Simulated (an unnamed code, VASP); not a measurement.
## AlGaP2: VASP beside the unnamed code

Aim: how closely do two programs agree when they are given the same cell, functional and k mesh? The cell is taken from a series of runs on this material, whose earlier steps may have relaxed, scaled, displaced or heated it; both programs get it as it stands.

Method: plane waves, with VASP 6.6.1 beside it; PBEsol, in the unnamed code.

## Step 1: Starting point

Symmetry: P-4m2, No. 115, tetragonal system. The conventional cell has a = 3.859 Å, b = 3.859 Å, c = 5.452 Å, α = 90.00°, β = 90.00°, γ = 90.00°. Nearest to Al lie 4 P at 2.36 Å. Nearest to Ga lie 4 P at 2.36 Å. Nearest to P lie 2 Ga at 2.36 Å and 2 Al at 2.36 Å. Farther neighbours are not listed.

Structure file:

```cif
data_structure
_symmetry_space_group_name_H-M 'P 1'
_symmetry_Int_Tables_number 1
_cell_length_a 3.8591
_cell_length_b 3.8591
_cell_length_c 5.4523
_cell_angle_alpha 90.000
_cell_angle_beta 90.000
_cell_angle_gamma 90.000
_cell_volume 81.20
loop_
_atom_site_label
_atom_site_type_symbol
_atom_site_fract_x
_atom_site_fract_y
_atom_site_fract_z
_atom_site_occupancy
Al1 Al 0.50000 0.50000 0.50000 1
Ga2 Ga 0.00000 0.00000 0.00000 1
P3 P 0.00000 0.50000 0.24968 1
P4 P 0.50000 0.00000 0.75032 1
```

## Step 2: VASP: zone-centre phonons, PBEsol

Second derivatives magnify differences that forces hide, and they need a tight electronic threshold.

Lines of VASP's logs that name or quote its potential files are left out.

INCAR reads:

```
SYSTEM = AlGaP2
PREC = Accurate
ENCUT = 500
EDIFF = 1E-08
NELM = 120
ISMEAR = -1
SIGMA = 0.1
LREAL = .FALSE.
ALGO = Normal
GGA = PS
NELECT = 25.96
NBANDS = 18
LORBIT = 11
LWAVE = .FALSE.
LCHARG = .FALSE.
ISIF = 2
IBRION = 8
LASPH = .TRUE.
GGA_COMPAT = .FALSE.
KPAR = 2
```

POSCAR reads:

```
AlGaP2
1.0
    3.8590823441      0.0000000000      0.0000000000
    0.0000000000      3.8590823441      0.0000000000
    0.0000000000      0.0000000000      5.4523478643
Al Ga P
1 1 2
Direct
    0.5000000000      0.5000000000      0.5000000000
    0.0000000000      0.0000000000      0.0000000000
    0.0000000000      0.5000000000      0.2496783549
    0.5000000000      0.0000000000      0.7503216451
```

KPOINTS reads:

```
Automatic mesh
0
Gamma
10 10 6
0 0 0
```

The projector-augmented-wave data sets are Al, Ga_d and P (PBE family, release 64).

Started as:

```
mpirun -np 2 vasp_std
```

Numbers of over 12 decimals in the logs are rounded to 6 here.

The program printed:

```text
[banner, memory and clock lines left out]
running    2 mpi-ranks, on    1 nodes
 distrk:  each k-point on    1 cores,    2 groups
 distr:  one band on    1 cores,    1 groups

 POSCAR found type information on POSCAR AlGaP
 POSCAR found :  3 types and       4 ions
|                                                                             |
|               ----> ADVICE to this user running VASP <----                  |
|                                                                             |
|     You enforced a specific xc type in the INCAR file but a different       |
|     [... a line on the potential file left out ...]
|     I HOPE YOU KNOW WHAT YOU ARE DOING!                                     |
|                                                                             |

 LDA part: xc-table for (Slater+PW92), standard interpolation
 POSCAR, INCAR and KPOINTS ok, starting setup
 FFT: planning ... GRIDC
 FFT: planning ... GRID_SOFT
 FFT: planning ... GRID
 WAVECAR not read
 entering main loop
       N       E                     dE             d eps       ncg     rms          rms(c)
DAV:   1     0.130030512858E+03    0.13003E+03   -0.11434E+04  3114   0.155E+03
DAV:   2    -0.832221963553E+01   -0.13835E+03   -0.13368E+03  3378   0.327E+02
DAV:   3    -0.213146141279E+02   -0.12992E+02   -0.12774E+02  3664   0.894E+01
DAV:   4    -0.217161045883E+02   -0.40149E+00   -0.40030E+00  4122   0.150E+01
DAV:   5    -0.217230207258E+02   -0.69161E-02   -0.69142E-02  4222   0.189E+00BRMIX: very serious problems
 the old and the new charge density differ
 old charge density:    26.00000 new   25.96000
BRMIX: very serious problems
 the old and the new charge density differ
 old charge density:    26.00000 new   25.96000
    0.600E+00
DAV:   6    -0.211784846008E+02    0.54454E+00   -0.10612E+00  4692   0.152E+01    0.383E+00
DAV:   7    -0.210923265194E+02    0.86158E-01   -0.42405E-01  3726   0.350E+00    0.138E+00
DAV:   8    -0.210875683025E+02    0.47582E-02   -0.36633E-02  4142   0.232E+00    0.280E-01
DAV:   9    -0.210877703288E+02   -0.20203E-03   -0.25033E-03  4276   0.807E-01    0.984E-02
DAV:  10    -0.210878032804E+02   -0.32952E-04   -0.24698E-04  4028   0.120E-01    0.389E-02
DAV:  11    -0.210878599031E+02   -0.56623E-04   -0.72910E-05  3530   0.668E-02    0.122E-02
DAV:  12    -0.210878601074E+02   -0.20433E-06   -0.48414E-06  4344   0.162E-02    0.102E-02
DAV:  13    -0.210878605348E+02   -0.42739E-06   -0.95236E-07  3646   0.653E-03    0.182E-03
DAV:  14    -0.210878605479E+02   -0.13022E-07   -0.91325E-08  4318   0.445E-03    0.398E-04
DAV:  15    -0.210878605713E+02   -0.23451E-07   -0.13126E-08  2584   0.108E-03    0.258E-04
DAV:  16    -0.210878605662E+02    0.51459E-08   -0.25591E-09  2116   0.523E-04
   1 F= -.21087861E+02 E0= -.21082789E+02  d E =-.101425E-01
 Linear response reoptimize wavefunctions to high precision
DAV:   1    -0.210878605627E+02    0.34288E-08   -0.86358E-10  2226   0.416E-04
DAV:   2    -0.210878605628E+02   -0.18645E-10   -0.28101E-10  2034   0.164E-04
 Linear response DOF=           7
 Linear response progress:
  Degree of freedom:   1/  7
       N       E                     dE             d eps       ncg     rms          rms(c)
RMM:   1    -0.806035434574E-02   -0.80604E-02    0.70753E-03 15306   0.529E-01
RMM:   2    -0.686851743478E-02    0.11918E-02   -0.10248E-03 13211   0.168E-01    0.811E-02
RMM:   3    -0.678243081557E-02    0.86087E-04   -0.16804E-04 14402   0.661E-02    0.444E-02
RMM:   4    -0.678115608396E-02    0.12747E-05   -0.89761E-05 14493   0.393E-02    0.108E-02
RMM:   5    -0.676168933182E-02    0.19467E-04   -0.66535E-06 14096   0.148E-02    0.261E-03
RMM:   6    -0.676150083655E-02    0.18850E-06   -0.76521E-07 13939   0.497E-03    0.972E-04
RMM:   7    -0.675965399145E-02    0.18468E-05   -0.24071E-07 14508   0.278E-03    0.261E-04
RMM:   8    -0.675929766934E-02    0.35632E-06   -0.60400E-08 14660   0.111E-03    0.174E-04
RMM:   9    -0.675910260770E-02    0.19506E-06   -0.58696E-08 15074   0.479E-04    0.792E-05
RMM:  10    -0.675932422334E-02   -0.22162E-06   -0.79740E-08 14949   0.245E-04    0.334E-05
RMM:  11    -0.675929637834E-02    0.27845E-07   -0.62958E-08 15223   0.116E-04    0.110E-05
RMM:  12    -0.675929277883E-02    0.35995E-08   -0.75405E-08 15625   0.764E-05    0.599E-06
 first order change of Fermi-energy  -0.13361E-04
 force on displaced ion       1 direction 1 :  -9.662   0.000  -0.000
 Linear response progress:
  Degree of freedom:   2/  7
       N       E                     dE             d eps       ncg     rms          rms(c)
RMM:   1    -0.131633268788E-01   -0.13163E-01   -0.10184E-02 12149   0.621E-01
RMM:   2    -0.837109873866E-02    0.47922E-02   -0.20881E-03  9746   0.230E-01    0.930E-02
RMM:   3    -0.824750845208E-02    0.12359E-03   -0.19850E-04 10872   0.884E-02    0.472E-02
RMM:   4    -0.816630660515E-02    0.81202E-04   -0.58767E-05 10512   0.453E-02    0.110E-02
RMM:   5    -0.815731715460E-02    0.89895E-05   -0.75674E-06 10973   0.170E-02    0.472E-03
RMM:   6    -0.815147237897E-02    0.58448E-05   -0.26020E-06 10755   0.739E-03    0.156E-03
RMM:   7    -0.815136778868E-02    0.10459E-06   -0.20864E-07 10898   0.274E-03    0.913E-04
RMM:   8    -0.815062861346E-02    0.73918E-06   -0.16257E-07 10655   0.123E-03    0.186E-04
[...]
RMM:   4    -0.168658194612E+00    0.15323E-03   -0.19053E-03 10851   0.182E-01    0.225E-02
RMM:   5    -0.168582421939E+00    0.75773E-04   -0.12000E-04 10725   0.534E-02    0.585E-03
RMM:   6    -0.168581453583E+00    0.96836E-06   -0.15672E-05 10615   0.201E-02    0.230E-03
RMM:   7    -0.168586995806E+00   -0.55422E-05   -0.50585E-06 10574   0.928E-03    0.391E-04
RMM:   8    -0.168587087679E+00   -0.91873E-07   -0.14310E-06 10747   0.404E-03    0.266E-04
RMM:   9    -0.168586412335E+00    0.67534E-06   -0.71425E-07 10953   0.202E-03    0.870E-05
RMM:  10    -0.168586426207E+00   -0.13872E-07   -0.20901E-07 11005   0.104E-03    0.484E-05
RMM:  11    -0.168586212089E+00    0.21412E-06   -0.54523E-08 11276   0.583E-04    0.198E-05
RMM:  12    -0.168586256575E+00   -0.44486E-07   -0.19821E-08 11218   0.365E-04    0.865E-06
RMM:  13    -0.168586256509E+00    0.65881E-10    0.22144E-08 11693   0.271E-04    0.596E-06
 first order change of Fermi-energy  -0.10381E-04
 force on displaced ion       2 direction 3 :   0.000   0.000 -12.183
 Linear response progress:
  Degree of freedom:   5/  7
       N       E                     dE             d eps       ncg     rms          rms(c)
RMM:   1    -0.543176123826E-01   -0.54318E-01    0.21284E-02 15885   0.129E+00
RMM:   2    -0.502782676409E-01    0.40393E-02   -0.34888E-03 12790   0.373E-01    0.114E-01
RMM:   3    -0.504978746451E-01   -0.21961E-03   -0.42929E-04 13960   0.126E-01    0.556E-02
RMM:   4    -0.508435870990E-01   -0.34571E-03   -0.15920E-04 13929   0.618E-02    0.154E-02
RMM:   5    -0.508687795339E-01   -0.25192E-04   -0.15682E-05 14759   0.227E-02    0.739E-03
RMM:   6    -0.508579833883E-01    0.10796E-04   -0.24183E-06 14269   0.822E-03    0.456E-03
RMM:   7    -0.508635151501E-01   -0.55318E-05   -0.50203E-07 14562   0.363E-03    0.936E-04
RMM:   8    -0.508603808956E-01    0.31343E-05   -0.83707E-08 14758   0.143E-03    0.413E-04
RMM:   9    -0.508594901157E-01    0.89078E-06   -0.27490E-08 15006   0.617E-04    0.187E-04
RMM:  10    -0.508600754776E-01   -0.58536E-06   -0.51682E-08 14964   0.353E-04    0.234E-05
RMM:  11    -0.508600047201E-01    0.70758E-07   -0.19315E-08 15608   0.240E-04    0.127E-05
RMM:  12    -0.508600375807E-01   -0.32861E-07    0.24859E-08 15478   0.197E-04    0.174E-05
RMM:  13    -0.508600245386E-01    0.13042E-07   -0.24055E-07 15532   0.180E-04    0.295E-06
RMM:  14    -0.508600097792E-01    0.14759E-07    0.13754E-07 14789   0.173E-04    0.984E-07
RMM:  15    -0.508600185827E-01   -0.88035E-08   -0.20610E-07 14376   0.171E-04    0.507E-07
RMM:  16    -0.508600135630E-01    0.50197E-08    0.90556E-08 14281   0.170E-04    0.571E-07
 first order change of Fermi-energy   0.13092E-04
 force on displaced ion       3 direction 1 : -10.863   0.000  -0.000
 Linear response progress:
  Degree of freedom:   6/  7
       N       E                     dE             d eps       ncg     rms          rms(c)
RMM:   1    -0.538065272972E-01   -0.53807E-01    0.90742E-03 16582   0.179E+00
RMM:   2    -0.492641920559E-01    0.45423E-02   -0.66150E-03 12331   0.510E-01    0.116E-01
RMM:   3    -0.494109187561E-01   -0.14673E-03   -0.62464E-04 14093   0.175E-01    0.535E-02
RMM:   4    -0.496833954064E-01   -0.27248E-03   -0.15331E-04 14087   0.740E-02    0.145E-02
RMM:   5    -0.497177121404E-01   -0.34317E-04   -0.15914E-05 14577   0.264E-02    0.631E-03
RMM:   6    -0.496989242296E-01    0.18788E-04   -0.32864E-06 14396   0.102E-02    0.365E-03
RMM:   7    -0.497031336571E-01   -0.42094E-05   -0.93859E-07 14773   0.356E-03    0.218E-03
RMM:   8    -0.497012416090E-01    0.18920E-05   -0.64279E-07 14483   0.163E-03    0.145E-04
RMM:   9    -0.497000793666E-01    0.11622E-05   -0.56188E-07 15036   0.678E-04    0.122E-04
RMM:  10    -0.497001792687E-01   -0.99902E-07   -0.56517E-07 15002   0.360E-04    0.221E-05
RMM:  11    -0.497001738089E-01    0.54597E-08   -0.55577E-07 15498   0.246E-04    0.883E-06
RMM:  12    -0.497001488484E-01    0.24961E-07   -0.63527E-07 15759   0.207E-04    0.210E-06
RMM:  13    -0.497001624084E-01   -0.13560E-07   -0.69409E-07 15703   0.192E-04    0.124E-06
RMM:  14    -0.497001683323E-01   -0.59238E-08   -0.62261E-07 15108   0.187E-04    0.105E-06
RMM:  15    -0.497001671273E-01    0.12049E-08   -0.58289E-07 14553   0.185E-04    0.239E-07
RMM:  16    -0.497001671406E-01   -0.13256E-10   -0.65956E-07 14438   0.184E-04    0.196E-07
RMM:  17    -0.497001635506E-01    0.35900E-08   -0.52280E-07 14517   0.184E-04    0.243E-07
RMM:  18    -0.497001678551E-01   -0.43046E-08   -0.57385E-07 14651   0.184E-04    0.129E-07
RMM:  19    -0.497001603397E-01    0.75155E-08   -0.38511E-07 14657   0.184E-04    0.214E-07
RMM:  20    -0.497001647191E-01   -0.43794E-08   -0.59263E-07 14675   0.184E-04    0.110E-07
RMM:  21    -0.497001629341E-01    0.17850E-08   -0.41202E-07 14755   0.184E-04    0.144E-07
RMM:  22    -0.497001640815E-01   -0.11474E-08   -0.63442E-07 14836   0.184E-04    0.136E-07
RMM:  23    -0.497001639571E-01    0.12442E-09   -0.43029E-07 14918   0.184E-04    0.946E-08
 first order change of Fermi-energy   0.19502E-03
 force on displaced ion       3 direction 2 :   0.000  -9.858   0.000
 Linear response progress:
  Degree of freedom:   7/  7
       N       E                     dE             d eps       ncg     rms          rms(c)
RMM:   1    -0.609878383649E-01   -0.60988E-01    0.22931E-02 11374   0.165E+00
RMM:   2    -0.565834072518E-01    0.44044E-02   -0.52442E-03  9729   0.437E-01    0.115E-01
RMM:   3    -0.567134078073E-01   -0.13000E-03   -0.63282E-04 10572   0.156E-01    0.525E-02
RMM:   4    -0.569115336682E-01   -0.19813E-03   -0.15493E-04 10525   0.699E-02    0.183E-02
RMM:   5    -0.569643924563E-01   -0.52859E-04   -0.17008E-05 11119   0.289E-02    0.646E-03
RMM:   6    -0.569583288436E-01    0.60636E-05   -0.18314E-06 10548   0.958E-03    0.488E-03
RMM:   7    -0.569583317649E-01   -0.29213E-08   -0.54727E-07 11070   0.416E-03    0.457E-04
RMM:   8    -0.569578194248E-01    0.51234E-06   -0.89531E-08 11027   0.163E-03    0.493E-04
RMM:   9    -0.569577397346E-01    0.79690E-07   -0.59987E-08 11045   0.765E-04    0.102E-04
RMM:  10    -0.569578257131E-01   -0.85978E-07   -0.59996E-08 11417   0.386E-04    0.308E-05
RMM:  11    -0.569577377347E-01    0.87978E-07   -0.89029E-09 11611   0.252E-04    0.641E-06
RMM:  12    -0.569577450347E-01   -0.73001E-08   -0.45787E-08 11631   0.205E-04    0.310E-06
 first order change of Fermi-energy  -0.32801E+00
 force on displaced ion       3 direction 3 :   0.000   0.000 -11.756
 Linear response finished
```

(Continued in part 2 of 2.)

[Lines on the potential files, build, host, timing and source positions are cut from VASP's logs without a mark.]

[Logs are printed without paths, hosts, clocks, repeated set-up lines and the standing remarks that a program may print on its own settings, such as how far it seeks lower states.]

[Hosts, paths, dates, database ids (printed as entryN), source tags and the programs' standing remarks are cut or masked in the printed files.]

[VASP runs that did not converge can be left out without a line of their own.]
